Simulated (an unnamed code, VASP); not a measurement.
# Al2O3 (amorphous Al2O3) in two plane-wave programs

Aim: how closely do two programs agree when they are given the same cell, functional and k mesh? The cell is taken from a series of runs on this material, whose earlier steps may have relaxed, scaled, displaced or heated it; both programs get it as it stands.

Program: the unnamed code. Level of theory: plane waves, with VASP 6.6.1 beside it; PBE. Results are calculated unless marked as measured.

### Step 1. The starting structure

The cell holds 175 atoms: 70 Al and 105 O. Cell: a = 12.116 Å, b = 12.116 Å, c = 12.116 Å, α = 90.0°, β = 90.0°, γ = 90.0°. As first built, before any earlier steps moved the atoms or strained the cell (in the runner's words): 175 atoms (70 Al, 105 O) placed at random at 3 g/cm^3, melted at 5000 K for 10 ps at fixed volume with the Morse and Coulomb pair potential with partial charges (Pedone, Malavasi, Menziani, Cormack and Segre, J. Phys. Chem. B 110, 11780 (2006)). Quenched from 5000 K to 300 K at 50 K/ps and fixed volume, held 10 ps at zero pressure.

### Step 2. VASP: single point, PBE

With cell and atoms fixed, the geometry can't cause a difference; cores, projectors, grids and the points listed under the comparison can.

Lines of VASP's logs that name or quote its potential files are left out.

INCAR

```
SYSTEM = Al2O3
PREC = Accurate
ENCUT = 600
EDIFF = 1E-06
NELM = 120
ISMEAR = 0
SIGMA = 0.01
LREAL = Auto
ALGO = Normal
GGA = PE
NBANDS = 542
LORBIT = 11
LWAVE = .FALSE.
LCHARG = .FALSE.
ISIF = 2
LASPH = .TRUE.
GGA_COMPAT = .FALSE.
EFERMI = MIDGAP
```

POSCAR

```
Al2O3
1.0
   12.1164300000      0.0000000000      0.0000000000
    0.0000000000     12.1164300000      0.0000000000
    0.0000000000      0.0000000000     12.1164300000
Al O
70 105
Direct
    0.2192900000      0.7021500000      0.7910300000
    0.1565500000      0.7200500000      0.5396400000
    0.7683900000      0.1685800000      0.4674600000
    0.8523100000      0.7487200000      0.5648100000
    0.4333700000      0.5529800000      0.2307700000
    0.9743600000      0.1313800000      0.2483400000
    0.5399000000      0.6936400000      0.0475200000
    0.0852200000      0.4012200000      0.7524900000
    0.0723200000      0.1540700000      0.8001300000
    0.6960800000      0.6208400000      0.2881600000
    0.1875500000      0.0049100000      0.5682200000
    0.5397600000      0.2214100000      0.1519100000
    0.3715300000      0.1703500000      0.4558100000
    0.9992500000      0.7614200000      0.7407400000
    0.3352600000      0.6063000000      0.4229500000
    0.6493800000      0.3976000000      0.3671500000
    0.0794300000      0.0229900000      0.0084500000
    0.1686400000      0.5808200000      0.2096100000
    0.0225600000      0.5889700000      0.4154000000
    0.7331200000      0.8668700000      0.3671000000
    0.0040600000      0.7914600000      0.9837100000
    0.2878800000      0.6086800000      0.0376200000
    0.6423900000      0.4490400000      0.1232300000
    0.4159800000      0.3371200000      0.3189800000
    0.5907700000      0.0217200000      0.9398700000
    0.4719500000      0.4231800000      0.5443800000
    0.7475400000      0.3392400000      0.6122400000
    0.3456400000      0.2484100000      0.7855700000
    0.9047600000      0.2986100000      0.8232600000
    0.9891600000      0.5754700000      0.9331500000
[... 139 atom lines left out ...]
    0.2985200000      0.2871700000      0.3808200000
    0.4664700000      0.7643500000      0.9353400000
    0.4456400000      0.1542800000      0.7201200000
    0.7630200000      0.4769700000      0.0426700000
    0.4386800000      0.2768100000      0.5361800000
    0.5077100000      0.4254400000      0.3955800000
```

KPOINTS

```
Automatic mesh
0
Gamma
1 1 1
0 0 0
```

PAW data sets: Al and O (PBE family, release 64).

Run with:

```sh
export OMP_NUM_THREADS=3
mpirun -np 1 vasp_gam
```

Numbers of over 12 decimals in the logs are rounded to 6 here.

Log:

```text
[banner, memory and clock lines left out]
running    1 mpi-ranks, on    1 nodes
[...]
Offloading initialized ...    1 GPUs detected
[...]
LDA part: xc-table for (Slater+PW92), standard interpolation
 POSCAR, INCAR and KPOINTS ok, starting setup
[...]
entering main loop
       N       E                     dE             d eps       ncg     rms          rms(c)
DAV:   1     0.789630725887E+04    0.78963E+04   -0.54034E+05  1092   0.173E+03
DAV:   2    -0.756507698080E+03   -0.86528E+04   -0.83347E+04  1338   0.389E+02
DAV:   3    -0.144878924610E+04   -0.69228E+03   -0.68718E+03  1272   0.114E+02
DAV:   4    -0.146168631756E+04   -0.12897E+02   -0.12846E+02  1288   0.170E+01
[...]
DAV:  17    -0.128095797934E+04    0.74058E-05   -0.70425E-05  1288   0.173E-02    0.170E-02
DAV:  18    -0.128095797801E+04    0.13345E-05   -0.43875E-05  1256   0.115E-02    0.867E-03
DAV:  19    -0.128095797763E+04    0.37332E-06   -0.66172E-06  1272   0.543E-03
   1 F= -.12809580E+04 E0= -.12809580E+04  d E =0.000000E+00
```

From OUTCAR (step 2):

```text
  FREE ENERGIE OF THE ION-ELECTRON SYSTEM (eV)
  ---------------------------------------------------
  free  energy   TOTEN  =     -1280.9579776342 eV

  energy  without entropy=    -1280.9579776342  energy(sigma->0) =    -1280.95797763
```

The run ends at a pressure of 8.70 GPa, with forces up to 1.4 eV/Å.

### Step 3. The unnamed code: single point, PBE

The unnamed code runs on its default PAW (the set named soft_2) files.

The same cell, functional and mesh now go to the unnamed code, which takes its cutoff from its data sets.

input.yaml

```yaml
crystal:
  lattice:
    - [12.11643, 0.0, 0.0]
    - [0.0, 12.11643, 0.0]
    - [0.0, 0.0, 12.11643]
  atoms:
    - { symbol: Al, position: [0.21929, 0.70215, 0.79103] }
    - { symbol: Al, position: [0.15655, 0.72005, 0.53964] }
    - { symbol: Al, position: [0.76839, 0.16858, 0.46746] }
    - { symbol: Al, position: [0.85231, 0.74872, 0.56481] }
    - { symbol: Al, position: [0.43337, 0.55298, 0.23077] }
    - { symbol: Al, position: [0.97436, 0.13138, 0.24834] }
    - { symbol: Al, position: [0.5399, 0.69364, 0.04752] }
    - { symbol: Al, position: [0.08522, 0.40122, 0.75249] }
    - { symbol: Al, position: [0.07232, 0.15407, 0.80013] }
    - { symbol: Al, position: [0.69608, 0.62084, 0.28816] }
    - { symbol: Al, position: [0.18755, 0.00491, 0.56822] }
    - { symbol: Al, position: [0.53976, 0.22141, 0.15191] }
    - { symbol: Al, position: [0.37153, 0.17035, 0.45581] }
    - { symbol: Al, position: [0.99925, 0.76142, 0.74074] }
    - { symbol: Al, position: [0.33526, 0.6063, 0.42295] }
    - { symbol: Al, position: [0.64938, 0.3976, 0.36715] }
    - { symbol: Al, position: [0.07943, 0.02299, 0.00845] }
    - { symbol: Al, position: [0.16864, 0.58082, 0.20961] }
    - { symbol: Al, position: [0.02256, 0.58897, 0.4154] }
    - { symbol: Al, position: [0.73312, 0.86687, 0.3671] }
    - { symbol: Al, position: [0.00406, 0.79146, 0.98371] }
    - { symbol: Al, position: [0.28788, 0.60868, 0.03762] }
    - { symbol: Al, position: [0.64239, 0.44904, 0.12323] }
    - { symbol: Al, position: [0.41598, 0.33712, 0.31898] }
    - { symbol: Al, position: [0.59077, 0.02172, 0.93987] }
    - { symbol: Al, position: [0.47195, 0.42318, 0.54438] }
    - { symbol: Al, position: [0.74754, 0.33924, 0.61224] }
    - { symbol: Al, position: [0.34564, 0.24841, 0.78557] }
    - { symbol: Al, position: [0.90476, 0.29861, 0.82326] }
    - { symbol: Al, position: [0.98916, 0.57547, 0.93315] }
[... 139 atom lines left out ...]
    - { symbol: O, position: [0.29852, 0.28717, 0.38082] }
    - { symbol: O, position: [0.46647, 0.76435, 0.93534] }
    - { symbol: O, position: [0.44564, 0.15428, 0.72012] }
    - { symbol: O, position: [0.76302, 0.47697, 0.04267] }
    - { symbol: O, position: [0.43868, 0.27681, 0.53618] }
    - { symbol: O, position: [0.50771, 0.42544, 0.39558] }
kpoints:
  mp_grid: { grid: [1, 1, 1] }
hamiltonian:
  xc: pbe
scf:
  occupations: { method: fixed }
output:
  forces: true
  stress: true
  populations: true
  dos:
    method: { smearing: { sigma: 0.08 } }
    de: 0.1
    projected: { site_lists: { Al: [Al], O: [O] } }
  eigenvalues: true
```

Run with:

```sh
dft run input.yaml --threads 4 --pin off --max-ram 15872MiB --backend cpu --events-out ev --progress --plain --runs-dir out
```

Log:

```text
Engine: dft, x86_64-unknown-linux-gnu
Pseudopotentials: kind: paw
Pseudopotential: Al, paw, valence charge 3, recommended cutoff 420 eV (normal), Al.paw
Pseudopotential: O, paw, valence charge 6, recommended cutoff 420 eV (normal), O.paw
Functional definition: PBE
  parameter kappa = 0.804
  parameter beta = 0.066725
  exchange = pbe_x(kappa = kappa, mu = beta*pi^2/3)
  correlation = pbe_c(beta = beta)
Crystal: 175 atoms, lattice volume = 1778.787 Å³
Basis set: ecut = 420 eV, 34697 PW (Γ), exchange–correlation on 162×162×162 points (8 copies of the dense FFT grid, shifted against one another)
Bands: 595, of which v1, the nominal top of the filled ones, is band 420 counted from 1 (419 counted from 0)
Symmetry: 1 space group operations
Space group: P1 (ITA 1), of the structure as read, at distance tolerance 1.2e-4 Å
k-points: 1
Non-local potential: Al, projectors of the file, l = 0: 2, l = 1: 2, l = 2: 1
Non-local potential: O, projectors of the file, l = 0: 2, l = 1: 2, l = 2: 1
PAW form: soft (Blöchl's): semilocal exchange-correlation on the pseudo side does not see the compensation charge
PAW one-centre angular grid: Al, 110 points (default); XC on 64 Gauss nodes
PAW one-centre angular grid: O, 110 points (default); XC on 64 Gauss nodes
Initial density: superposition of atomic densities (neutral atoms: chi_scale 0, normalization atom), corrected by the library's trained network
Initial wavefunctions: pseudopotential atomic-orbital guess
Functional: x = pbe(κ = 0.804, μ = 0.219515), c = pbe(β = 0.066725)
SCF iter   1: F=—  HF=-97439.734426 eV  |F-HF|=—  |Δ(HF+E_count)|=         —  Δρ=2.60e-3  dr2=1.69e-1  ethr=1.77e-3  ⟨swp⟩=5.0  Hψ=2144  notcnv=0  defer=171
preconditioner: auto → Resta (q_TF=auto, 2.408 Å⁻¹)  ε∞=3.5  [insulator: Δε(μ)=3.407 eV  Ē_g=16.134 eV  n_scr=436 (ndim 8)  ℏωp=25.5 eV  f_vac=0.023  ε∞_Penn≈3.5]
SCF iter   2: F=—  HF=-97439.714542 eV  |F-HF|=—  |Δ(HF+E_count)|=   1.99e-2  Δρ=1.38e-3  dr2=3.80e-2  ethr=2.01e-5  ⟨swp⟩=2.0  Hψ=1106  notcnv=0  defer=173
SCF iter   3: F=—  HF=-97439.717833 eV  |F-HF|=—  |Δ(HF+E_count)|=   3.29e-3  Δρ=5.75e-4  dr2=9.50e-3  ethr=4.53e-6  ⟨swp⟩=2.0  Hψ=746  notcnv=0  defer=173
SCF iter   4: F=—  HF=-97439.717551 eV  |F-HF|=—  |Δ(HF+E_count)|=   2.81e-4  Δρ=1.72e-4  dr2=4.98e-4  ethr=1.13e-6  ⟨swp⟩=2.0  Hψ=746  notcnv=0  defer=173
SCF iter   5: F=—  HF=-97439.717672 eV  |F-HF|=—  |Δ(HF+E_count)|=   1.21e-4  Δρ=1.07e-4  dr2=1.58e-4  ethr=5.93e-8  ⟨swp⟩=2.0  Hψ=766  notcnv=0  defer=172
SCF iter   6: F=—  HF=-97439.717659 eV  |F-HF|=—  |Δ(HF+E_count)|=   1.26e-5  Δρ=2.32e-5  dr2=9.10e-6  ethr=1.88e-8  ⟨swp⟩=2.0  Hψ=847  notcnv=0  defer=168
SCF iter   7: F=—  HF=-97439.721977 eV  |F-HF|=—  |Δ(HF+E_count)|=   4.32e-3  Δρ=1.14e-5  dr2=1.71e-6  ethr=1.08e-9  ⟨swp⟩=2.0  Hψ=1015  notcnv=0  defer=168
SCF iter   8: F=—  HF=-97439.721979 eV  |F-HF|=—  |Δ(HF+E_count)|=   1.31e-6  Δρ=6.16e-6  dr2=5.35e-7  ethr=2.03e-10  ⟨swp⟩=2.0  Hψ=847  notcnv=0  defer=168
SCF iter   9: F=-97439.721979 eV  HF=-97439.721979 eV  |F-HF|=9.81e-9  |Δ(HF+E_count)|=   7.29e-8  Δρ=1.99e-6  dr2=5.12e-8  ethr=1.19e-11  ⟨swp⟩=19.0  Hψ=4087  notcnv=0
SCF 1 converged in 9 iterations: F = -97439.721979 eV  dr2 = 5.12e-8
  greatest PAW one-centre occupation: 0.866 electrons in one spin orbital (limit 2), on the O atom at site 163 (counted from 0), in its partial waves of l = 0
SCF converged after 9 iterations
Free energy (F): -97439.721979 eV
Harris-Foulkes:  -97439.721979 eV  (|F-HF|=9.81e-9)
Internal energy: -97439.721979 eV  (E = F + TS)
E sigma→0 (E₀):  -97439.721979 eV
Fermi energy:    6.802725 eV
--- Per-component energies (eV) ---
  E_band       = -656.584527
  E_kinetic    = 20638.634363
  E_local      = -42812.687229  (includes V_loc(G=0)·N_el)
  E_nonlocal   = 5726.860586
  E_hartree    = 16017.298521
  E_xc         = -10697.777075
  E_vxc        = -12136.879948  (∫ρ·V_xc dr)
  E_paw        = -49404.575468  (= ΣΔE_a)
  E_vpaw       = -4107.361174  (= ΣTr[D̂ρ^β])
  E_aug_tail   = 0.265733  (compensation charges beyond the density's cutoff)
  E_ewald      = -36907.741411
  E_smearing   = -0.000000  (= −TS)
  E_closure    = 0.000000  (closes the sum)
  Σ components = -97439.721979   (vs F -97439.721979, Δ=0.00e0)
--- Forces (eV/Å), atoms counted from 1 ---
  atom   1  Al     0.17546576     0.06564188    -0.00798559
  atom   2  Al     0.12109194     0.08734780     0.00086798
  atom   3  Al    -0.20573169    -0.20623436     0.15417709
  atom   4  Al    -0.50479407     0.24859538     0.09850843
  atom   5  Al     0.07279965     0.41852846    -0.35699812
  atom   6  Al    -0.06680628    -0.07082758    -0.02343111
  atom   7  Al    -0.11148973     0.87762650     0.96208178
  atom   8  Al     0.03043562     0.03824882     0.02103149
  atom   9  Al    -0.01960414    -0.07523951    -0.03254543
  atom  10  Al    -0.24975162     0.33470411    -0.06696949
[...]
--- Löwdin populations: 175 sites ---
  site symbol       q [e]
     0     Al      1.7243
     1     Al      1.6411
     2     Al      1.6889
     3     Al      1.6590
     4     Al      1.6633
     5     Al      1.6503
     6     Al      1.6705
     7     Al      1.5982
     8     Al      1.6914
     9     Al      1.6076
    10     Al      1.6740
    11     Al      1.6608
    12     Al      1.6776
    13     Al      1.6768
    14     Al      1.6168
    15     Al      1.6367
    16     Al      1.6505
    17     Al      1.6016
    18     Al      1.6393
    19     Al      1.5867
    20     Al      1.6377
    21     Al      1.6301
    22     Al      1.6687
    23     Al      1.6588
[...]
167      O      6.8316
   168      O      6.7934
   169      O      6.8448
   170      O      6.8338
   171      O      6.8247
   172      O      6.8379
   173      O      6.8452
   174      O      6.8277
  spilling = 0.008396 (of n_electrons = 840.000000)
```

Elapsed: 27 s, on 4 threads of Intel Xeon Platinum 8488C (Sapphire Rapids), shared host; peak memory 2.8 GiB.

The column dr2 measures how far the density is from self-consistency, as an energy; F and HF (Harris–Foulkes) agree once it is small.

### Step 4. Comparison

Known differences besides the potentials themselves: fixed occupations in the unnamed code, narrow Gaussian smearing in VASP; the cutoff is 420 eV in the unnamed code and 600 eV in VASP (PREC = Accurate, projectors in real space). Total energies have different zeros and are not compared.

Both answers:

| quantity | unnamed code | VASP | difference |
| --- | --- | --- | --- |
| pressure (GPa) | 9.01 | 8.70 | +0.31 |
| gap on the k mesh (eV) | 3.161 | 3.144 | +0.017 |

Forces on 9 of the 175 atoms, those with the largest forces and the largest differences (eV/Å; atoms numbered as in POSCAR):

| atom | unnamed code x, y, z | VASP x, y, z |
| --- | --- | --- |
| Al7 | -0.111, 0.878, 0.962 | -0.113, 0.859, 0.941 |
| Al10 | -0.250, 0.335, -0.067 | -0.279, 0.337, -0.051 |
| Al36 | 0.480, 0.386, 0.061 | 0.476, 0.385, 0.055 |
| Al44 | 0.391, -0.867, 0.700 | 0.374, -0.861, 0.685 |
| Al46 | 0.412, -0.354, -0.429 | 0.408, -0.344, -0.415 |
| Al48 | 0.715, -1.178, -0.024 | 0.706, -1.165, -0.025 |
| Al58 | 0.170, 0.346, -1.155 | 0.176, 0.329, -1.118 |
| O111 | -0.451, -0.456, -0.050 | -0.439, -0.454, -0.061 |
| O168 | 0.046, 0.046, -0.007 | 0.040, 0.021, 0.015 |

The forces differ by 9.6 meV/Å r.m.s., which is 5.5 % of the r.m.s. force of 0.175 eV/Å (both taken over all components). A gap on the mesh is an upper bound, since the band edges may lie between its points.

### Step 5. Results

```
r.m.s. force difference (single point, PBE) : 9.6 meV/Å
```

What this shows: The r.m.s. force difference is 9.6 meV/Å (single point, PBE), within the 12 meV/Å picked in this series as the mark of a large difference. Such differences can come from data sets, numerical settings and the points named under the comparisons, not from the functional's error against experiment.

[Lines on the potential files, build, host, timing and source positions are cut from VASP's logs without a mark.]

[Logs are printed without paths, hosts, clocks, repeated set-up lines and the standing remarks that a program may print on its own settings, such as how far it seeks lower states.]

[Hosts, paths, dates, database ids (printed as entryN), source tags and the programs' standing remarks are cut or masked in the printed files.]

[VASP runs that did not converge can be left out without a line of their own.]
